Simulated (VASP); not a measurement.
# CaC2 (I4/mmm) in VASP: further runs

Runs on CaC2. Level: PBEsol. Tasks: single point.

All numbers are computed with VASP 6.6.1; they aren't measurements. Logs are shortened: lines on timing, memory, paths and dates and some standing lists are left out, and cuts for length are marked.

## (1) The cell of the first run

Symmetry: I4/mmm, No. 139, tetragonal system. The conventional cell has a = 3.869 Å, b = 3.869 Å, c = 6.404 Å, α = 90.00°, β = 90.00°, γ = 90.00°. Ca (site symmetry 4/mmm) has 10 C at 2.58 to 2.81 Å within 3.4 Å. Within 1.7 Å of C (site symmetry 4mm) lie 1 C at 1.25 Å.

## (2) Single point, PBEsol

Contents of INCAR:

```
SYSTEM = CaC2
PREC     = Accurate       ! precision mode
ENCUT    = 520            ! plane-wave cutoff, eV
EDIFF    = 1E-6           ! SCF threshold, eV
ISMEAR   = 0              ! smearing method
SIGMA    = 0.05           ! smearing width, eV
LREAL    = .False.        ! projectors in reciprocal space
LASPH    = .True.         ! aspherical terms in the spheres
NELM     = 80             ! most SCF steps
ALGO     = Normal         ! electronic algorithm
ISIF     = 2              ! what is computed and relaxed
LWAVE    = .False.        ! write WAVECAR
LCHARG   = .False.        ! write CHGCAR
GGA      = PS             ! functional
NBANDS   = 16             ! bands
```

Contents of KPOINTS:

```
regular mesh
0
Gamma
  10 10 10
  0 0 0
```

Contents of POSCAR:

```
CaC2
1.0
   -1.9342985994      1.9342985994      3.2021112425
    1.9342985994     -1.9342985994      3.2021112425
    1.9342985994      1.9342985994     -3.2021112425
Ca C
1 2
Direct
    0.0000000000      0.0000000000      0.0000000000
    0.5978927200      0.5978927200      0.0000000000
    0.4021072800      0.4021072800      0.0000000000
```

Potentials or basis: VASP PAW PBE potentials, release 64 (Ca_sv, C).

Run with:

```
$ cat potpaw_PBE.64/Ca_sv/POTCAR potpaw_PBE.64/C/POTCAR > POTCAR
$ mpirun -np 1 vasp_std > vasp.out
```

OUTCAR:

```text
SYSTEM = CaC2
   PREC = Accurate
   ENCUT = 520
   EDIFF = 1E-6
   ISMEAR = 0
   LREAL = .False.
   LASPH = .True.
   NELM = 80
   ISIF = 2
   GGA = PS

 ion  position               nearest neighbor table
   1  0.000  0.000  0.000-   2 2.58   3 2.58
   2  0.598  0.598  0.000-   3 1.25   1 2.58
   3  0.402  0.402  0.000-   2 1.25   1 2.58

  LATTYP: Found a body centered tetragonal cell.
 ALAT       =     3.8685971988
 C/A-ratio  =     1.6554379161

  Lattice vectors:

 A1 = (  -1.9342985994,   1.9342985994,   3.2021112425)
 A2 = (   1.9342985994,  -1.9342985994,   3.2021112425)
 A3 = (   1.9342985994,   1.9342985994,  -3.2021112425)

Analysis of symmetry for initial positions (statically):
=====================================================================
 Subroutine PRICEL returns:
 Original cell was already a primitive cell.

 Routine SETGRP: Setting up the symmetry group for a
 body centered tetragonal supercell.

 Subroutine GETGRP returns: Found 16 space group operations
 (whereof 16 operations were pure point group operations)
 out of a pool of 16 trial point group operations.

The static configuration has the point symmetry D_4h.

Analysis of symmetry for dynamics (positions and initial velocities):
=====================================================================
 Subroutine PRICEL returns:
 Original cell was already a primitive cell.

 Routine SETGRP: Setting up the symmetry group for a
 body centered tetragonal supercell.

 Subroutine GETGRP returns: Found 16 space group operations
 (whereof 16 operations were pure point group operations)
 out of a pool of 16 trial point group operations.

The dynamic configuration has the point symmetry D_4h.

 Subroutine INISYM returns: Found 16 space group operations
 (whereof 16 operations are pure point group operations),
 and found     1 'primitive' translations

----------------------------------------------------------------------------------------

                                     Primitive cell

  volume of cell :      47.9229

  direct lattice vectors                    reciprocal lattice vectors
    -1.934298599  1.934298599  3.202111243     0.000000000  0.258491631  0.156146980
     1.934298599 -1.934298599  3.202111243     0.258491631  0.000000000  0.156146980
     1.934298599  1.934298599 -3.202111243     0.258491631  0.258491631  0.000000000

  length of vectors
     4.211477004  4.211477004  4.211477004     0.301993051  0.301993051  0.365562370

  position of ions in fractional coordinates (direct lattice)
     0.000000000  0.000000000  0.000000000
     0.597892720  0.597892720  0.000000000
     0.402107280  0.402107280  0.000000000

  ion indices of the primitive-cell ions
   primitive index   ion index
                 1           1
                 2           2
                 3           3

----------------------------------------------------------------------------------------

 KPOINTS: regular mesh

Automatic generation of k-mesh.
 Grid dimensions read from file:
 generate k-points for:   10   10   10

 Generating k-lattice:

  Cartesian coordinates                     Fractional coordinates (reciprocal lattice)
     0.000000000  0.025849163  0.015614698     0.100000000  0.000000000  0.000000000
     0.025849163  0.000000000  0.015614698     0.000000000  0.100000000  0.000000000
     0.025849163  0.025849163  0.000000000     0.000000000  0.000000000  0.100000000

  Length of vectors
     0.030199305  0.030199305  0.036556237

  Shift w.r.t. Gamma in fractional coordinates (k-lattice)
     0.000000000  0.000000000  0.000000000

 Subroutine IBZKPT returns following result:
 ===========================================

 Found    102 irreducible k-points:

 Following reciprocal coordinates:
            Coordinates               Weight
  0.000000  0.000000  0.000000      1.000000
  0.100000  0.000000 -0.000000      8.000000
  0.200000  0.000000 -0.000000      8.000000
  0.300000  0.000000  0.000000      8.000000
  0.400000  0.000000  0.000000      8.000000
  0.500000  0.000000  0.000000      4.000000
[... 16 lines left out ...]
  0.300000  0.300000  0.000000      8.000000
  0.400000  0.300000 -0.000000     16.000000
 [... further k-points ...]
   k-points           NKPTS =    102   k-points in BZ     NKDIM =    102   number of bands    NBANDS=     16
   number of dos      NEDOS =    301   number of ions     NIONS =      3
   total plane-waves  NPLWV =  32768
   dimension x,y,z NGX =    32 NGY =   32 NGZ =   32
   dimension x,y,z NGXF=    64 NGYF=   64 NGZF=   64
   ions per type =               1   2
   NGX,Y,Z   is equivalent  to a cutoff of  12.63, 12.63, 12.63 a.u.
   NGXF,Y,Z  is equivalent  to a cutoff of  25.26, 25.26, 25.26 a.u.
 SYSTEM =  CaC2
   PREC   = accura    normal or accurate (medium, high low for compatibility)
   ISTART =      0    job   : 0-new  1-cont  2-samecut
   ICHARG =      2    charge: 1-file 2-atom 10-const
   ISPIN  =      1    spin polarized calculation?
   LNONCOLLINEAR =      F non collinear calculations
   LSORBIT =      F    spin-orbit coupling
   LASPH  =      T    aspherical Exc in radial PAW
   ENCUT  =  520.0 eV  38.22 Ry    6.18 a.u.   7.83  7.83  7.83*2*pi/ulx,y,z
   NELM   =     80;   NELMIN=  2; NELMDL= -5     # of ELM steps
   EDIFF  = 0.1E-05   stopping-criterion for ELM
   LREAL  =      F    real-space projection
   EDIFFG = 0.1E-04   stopping-criterion for IOM
   NSW    =      0    number of steps for IOM
   IBRION =     -1    ionic relax: 0-MD 1-quasi-New 2-CG
   NFREE  =      0    steps in history (QN), initial steepest desc. (CG)
   ISIF   =      2    stress and relaxation
   ISYM   =      2    0-nonsym 1-usesym 2-fastsym
   POTIM  = 0.5000    time-step for ionic-motion
   TEBEG  =    0.0;   TEEND  =   0.0 temperature during run
   PSTRESS=    0.0 pullay stress
   NELECT =      18.0000    total number of electrons
   NUPDOWN=      -1.0000    fix difference up-down
   EMIN   =  10.00;   EMAX   =-10.00  energy-range for DOS
   EFERMI =   0.00;   METHOD = LEGACY
   ISMEAR =     0;   SIGMA  =   0.05  broadening in eV -4-tet -1-fermi 0-gaus
   EFERMI_NEDOS =   21; number of points for ismear=-14 and -15
   IALGO  =     38    algorithm
   IMIX   =      4    mixing-type and parameters
     AMIX     =   0.40;   BMIX     =  1.00
     AMIX_MAG =   1.60;   BMIX_MAG =  1.00
  volume/ion in A,a.u.               =      15.97       107.80
  Fermi-wavevector in a.u.,A,eV,Ry     =   1.181185  2.232116 18.982815  1.395198
  Thomas-Fermi vector in A             =   2.317463
   LORBIT       =      0    0 simple, 1 ext, 2 COOP (PROOUT), +10 PAW based schemes
   GGA     = PS    functional components
   LHFCALC =     F    Hartree Fock is set to
   AEXX    =    0.0000 exact exchange contribution
   IVDW    =     0    specifies the selected vdW correction
   LEPSILON=     F    determine dielectric tensor
   LRPA    =     F    only Hartree local field effects (RPA)
 non-spin polarized calculation
 Gauss-broadening in eV      SIGMA  =   0.05
  energy-cutoff  :      520.00
  volume of cell :       47.92
 maximum number of plane-waves:      1304
   NGX = 15   NGY = 15   NGZ = 15

 number of electron      18.0000001 magnetization

 Free energy of the ion-electron system (eV)
  ---------------------------------------------------
  ext. energy  EPLUGINS =         0.00000000
  ---------------------------------------------------
  free energy    TOTEN  =       -21.17197015 eV

  energy without entropy =      -21.17197015  energy(sigma->0) =      -21.17197015

 E-fermi :   1.5876     XC(G=0):  -9.5955

 val. band max:        1.3863582074   @ k =  -0.4000  -0.4000   0.4000
 cond. band min:       2.5970050800   @ k =   0.5000   0.5000   0.0000
 fundamental gap:      1.2106468726
 Fermi energy:         1.5876039971

 k-point     1 :       0.0000    0.0000    0.0000
  band No.  band energies     occupation
      1     -37.3826      2.00000
      2     -18.4767      2.00000
      3     -18.4767      2.00000
      4     -18.3546      2.00000
      5     -11.4832      2.00000
      6      -1.3276      2.00000
[... 8 lines left out ...]
     15      10.6661      0.00000
     16      10.6661      0.00000

 k-point     2 :       0.1000    0.0000   -0.0000
  band No.  band energies     occupation
      1     -37.3815      2.00000
      2     -18.4917      2.00000
      3     -18.4764      2.00000
      4     -18.3588      2.00000
      5     -11.4404      2.00000
      6      -1.6215      2.00000
[... 8 lines left out ...]
     15      10.3925      0.00000
     16      10.5300      0.00000

 k-point     3 :       0.2000    0.0000   -0.0000
  band No.  band energies     occupation
      1     -37.3789      2.00000
      2     -18.5317      2.00000
      3     -18.4756      2.00000
      4     -18.3687      2.00000
      5     -11.3271      2.00000
      6      -2.0743      2.00000
[... 8 lines left out ...]
     15       9.7342      0.00000
     16      10.1133      0.00000

 k-point     4 :       0.3000    0.0000    0.0000
  band No.  band energies     occupation
      1     -37.3755      2.00000
      2     -18.5815      2.00000
      3     -18.4746      2.00000
      4     -18.3793      2.00000
      5     -11.1847      2.00000
      6      -2.4865      2.00000
[... 8 lines left out ...]
     15       9.0008      0.00000
     16       9.4274      0.00000

 k-point     5 :       0.4000    0.0000    0.0000
  band No.  band energies     occupation
      1     -37.3728      2.00000
      2     -18.6216      2.00000
      3     -18.4737      2.00000
      4     -18.3871      2.00000
      5     -11.0671      2.00000
      6      -2.7766      2.00000
[... 8 lines left out ...]
     15       8.9206      0.00000
     16       9.1654      0.00000

 k-point     6 :       0.5000    0.0000    0.0000
  band No.  band energies     occupation
      1     -37.3718      2.00000
      2     -18.6368      2.00000
      3     -18.4734      2.00000
      4     -18.3900      2.00000
      5     -11.0216      2.00000
      6      -2.8818      2.00000
[... 8 lines left out ...]
     15       9.0644      0.00000
     16       9.3933      0.00000
[... 267 lines left out ...]
 k-point    21 :      -0.3000    0.2000   -0.0000
  band No.  band energies     occupation
      1     -37.3738      2.00000
      2     -18.5684      2.00000
      3     -18.5082      2.00000
      4     -18.3733      2.00000
      5     -11.1971      2.00000
      6      -1.8539      2.00000
[... 8 lines left out ...]
     15       9.3679      0.00000
     16      10.6398      0.00000

 k-point    22 :      -0.2000    0.2000    0.0000
  band No.  band energies     occupation
      1     -37.3766      2.00000
      2     -18.5357      2.00000
      3     -18.5046      2.00000
      4     -18.3660      2.00000
      5     -11.2774      2.00000
      6      -1.5529      2.00000
[... 8 lines left out ...]
     15       9.0805      0.00000
     16      10.7592      0.00000

 k-point    23 :       0.3000    0.3000    0.0000
  band No.  band energies     occupation
      1     -37.3695      2.00000
      2     -18.5665      2.00000
      3     -18.5537      2.00000
      4     -18.3969      2.00000
      5     -11.0918      2.00000
      6      -2.5914      2.00000
[... 8 lines left out ...]
     15       9.1650      0.00000
     16       9.7129      0.00000

 k-point    24 :       0.4000    0.3000   -0.0000
  band No.  band energies     occupation
      1     -37.3679      2.00000
      2     -18.5888      2.00000
      3     -18.5480      2.00000
      4     -18.3965      2.00000
      5     -11.0890      2.00000
      6      -2.3783      2.00000
[... 8 lines left out ...]
     15       9.4021      0.00000
     16       9.7273      0.00000

 [... further k-points ...]

------------------------ aborting loop because EDIFF is reached ----------------------------------------

  FORCE on cell =-STRESS in cart. coord.  units (eV):
  Direction    XX          YY          ZZ          XY          YZ          ZX
  --------------------------------------------------------------------------------------
  -------------------------------------------------------------------------------------
  Total       -0.4838000     -0.4838000      0.0876767      0.0000000      0.0000000      0.0000000
  in kB      -16.1745782    -16.1745782      2.9312400      0.0000000      0.0000000      0.0000000
  external PRESSURE =      -9.8059721 kB  Pullay stress =       0.0000000 kB

 VOLUME and BASIS-vectors are now :
 -----------------------------------------------------------------------------
  energy-cutoff  :      520.00
  volume of cell :       47.92
      direct lattice vectors                 reciprocal lattice vectors
    -1.934298599  1.934298599  3.202111243     0.000000000  0.258491631  0.156146980
     1.934298599 -1.934298599  3.202111243     0.258491631  0.000000000  0.156146980
     1.934298599  1.934298599 -3.202111243     0.258491631  0.258491631  0.000000000

 POSITION                                       TOTAL-FORCE (eV/Angst)
 -----------------------------------------------------------------------------------
      0.00000      0.00000      0.00000         0.000000      0.000000      0.000000
      0.00000      0.00000      3.82904        -0.000000     -0.000000      0.724532
      0.00000      0.00000      2.57518         0.000000      0.000000     -0.724532
 -----------------------------------------------------------------------------------
    total drift:                                0.000000      0.000000      0.000000

  FREE ENERGIE OF THE ION-ELECTRON SYSTEM (eV)
  ---------------------------------------------------
  free  energy   TOTEN  =       -21.1719701472 eV

  energy  without entropy=      -21.1719701472  energy(sigma->0) =      -21.17197015
```

Run time: 62 s. Hardware: 1 thread of Intel Xeon Platinum 8259CL at 2.50GHz (Skylake/Cascade Lake), shared host; peak memory 0.22 GiB.

Results:

```
Free energy            : -21.1720 eV
Pressure               : -1.0 GPa
Largest force          : 0.725 eV/Å
Band gap on the k mesh : 1.21 eV (least direct gap 2.27 eV)
```

Forces in eV/Å, atoms in the order of the input:
```
Ca   0.000  0.000  0.000
C    0.000  0.000  0.725
C    0.000  0.000 -0.725
```

Stress tensor (GPa, compression positive):
```
-1.62  0.00  0.00
 0.00 -1.62  0.00
 0.00  0.00  0.29
```

Levels at points of the mesh, in eV from the valence-band top:
```tsv
k point	band 7	band 8	band 9	band 10	band 11	band 12
(0.00, 0.00, 0.00)	-2.20	-0.98	-0.98	3.18	3.18	4.32
(0.50, 0.00, 0.00)	-2.36	-1.83	-0.83	4.83	5.91	6.09
(0.50, 0.50, 0.00)	-2.74	-1.59	-1.06	1.21	5.79	6.49
(0.50, 0.50, 0.50)	-1.61	-1.61	0.00	3.18	5.85	6.31
```

Caveat: the PAW data sets were made with another functional, which shifts forces and pressure a little. A k mesh can miss the band edges.

(Continued in part 2 of 2.)
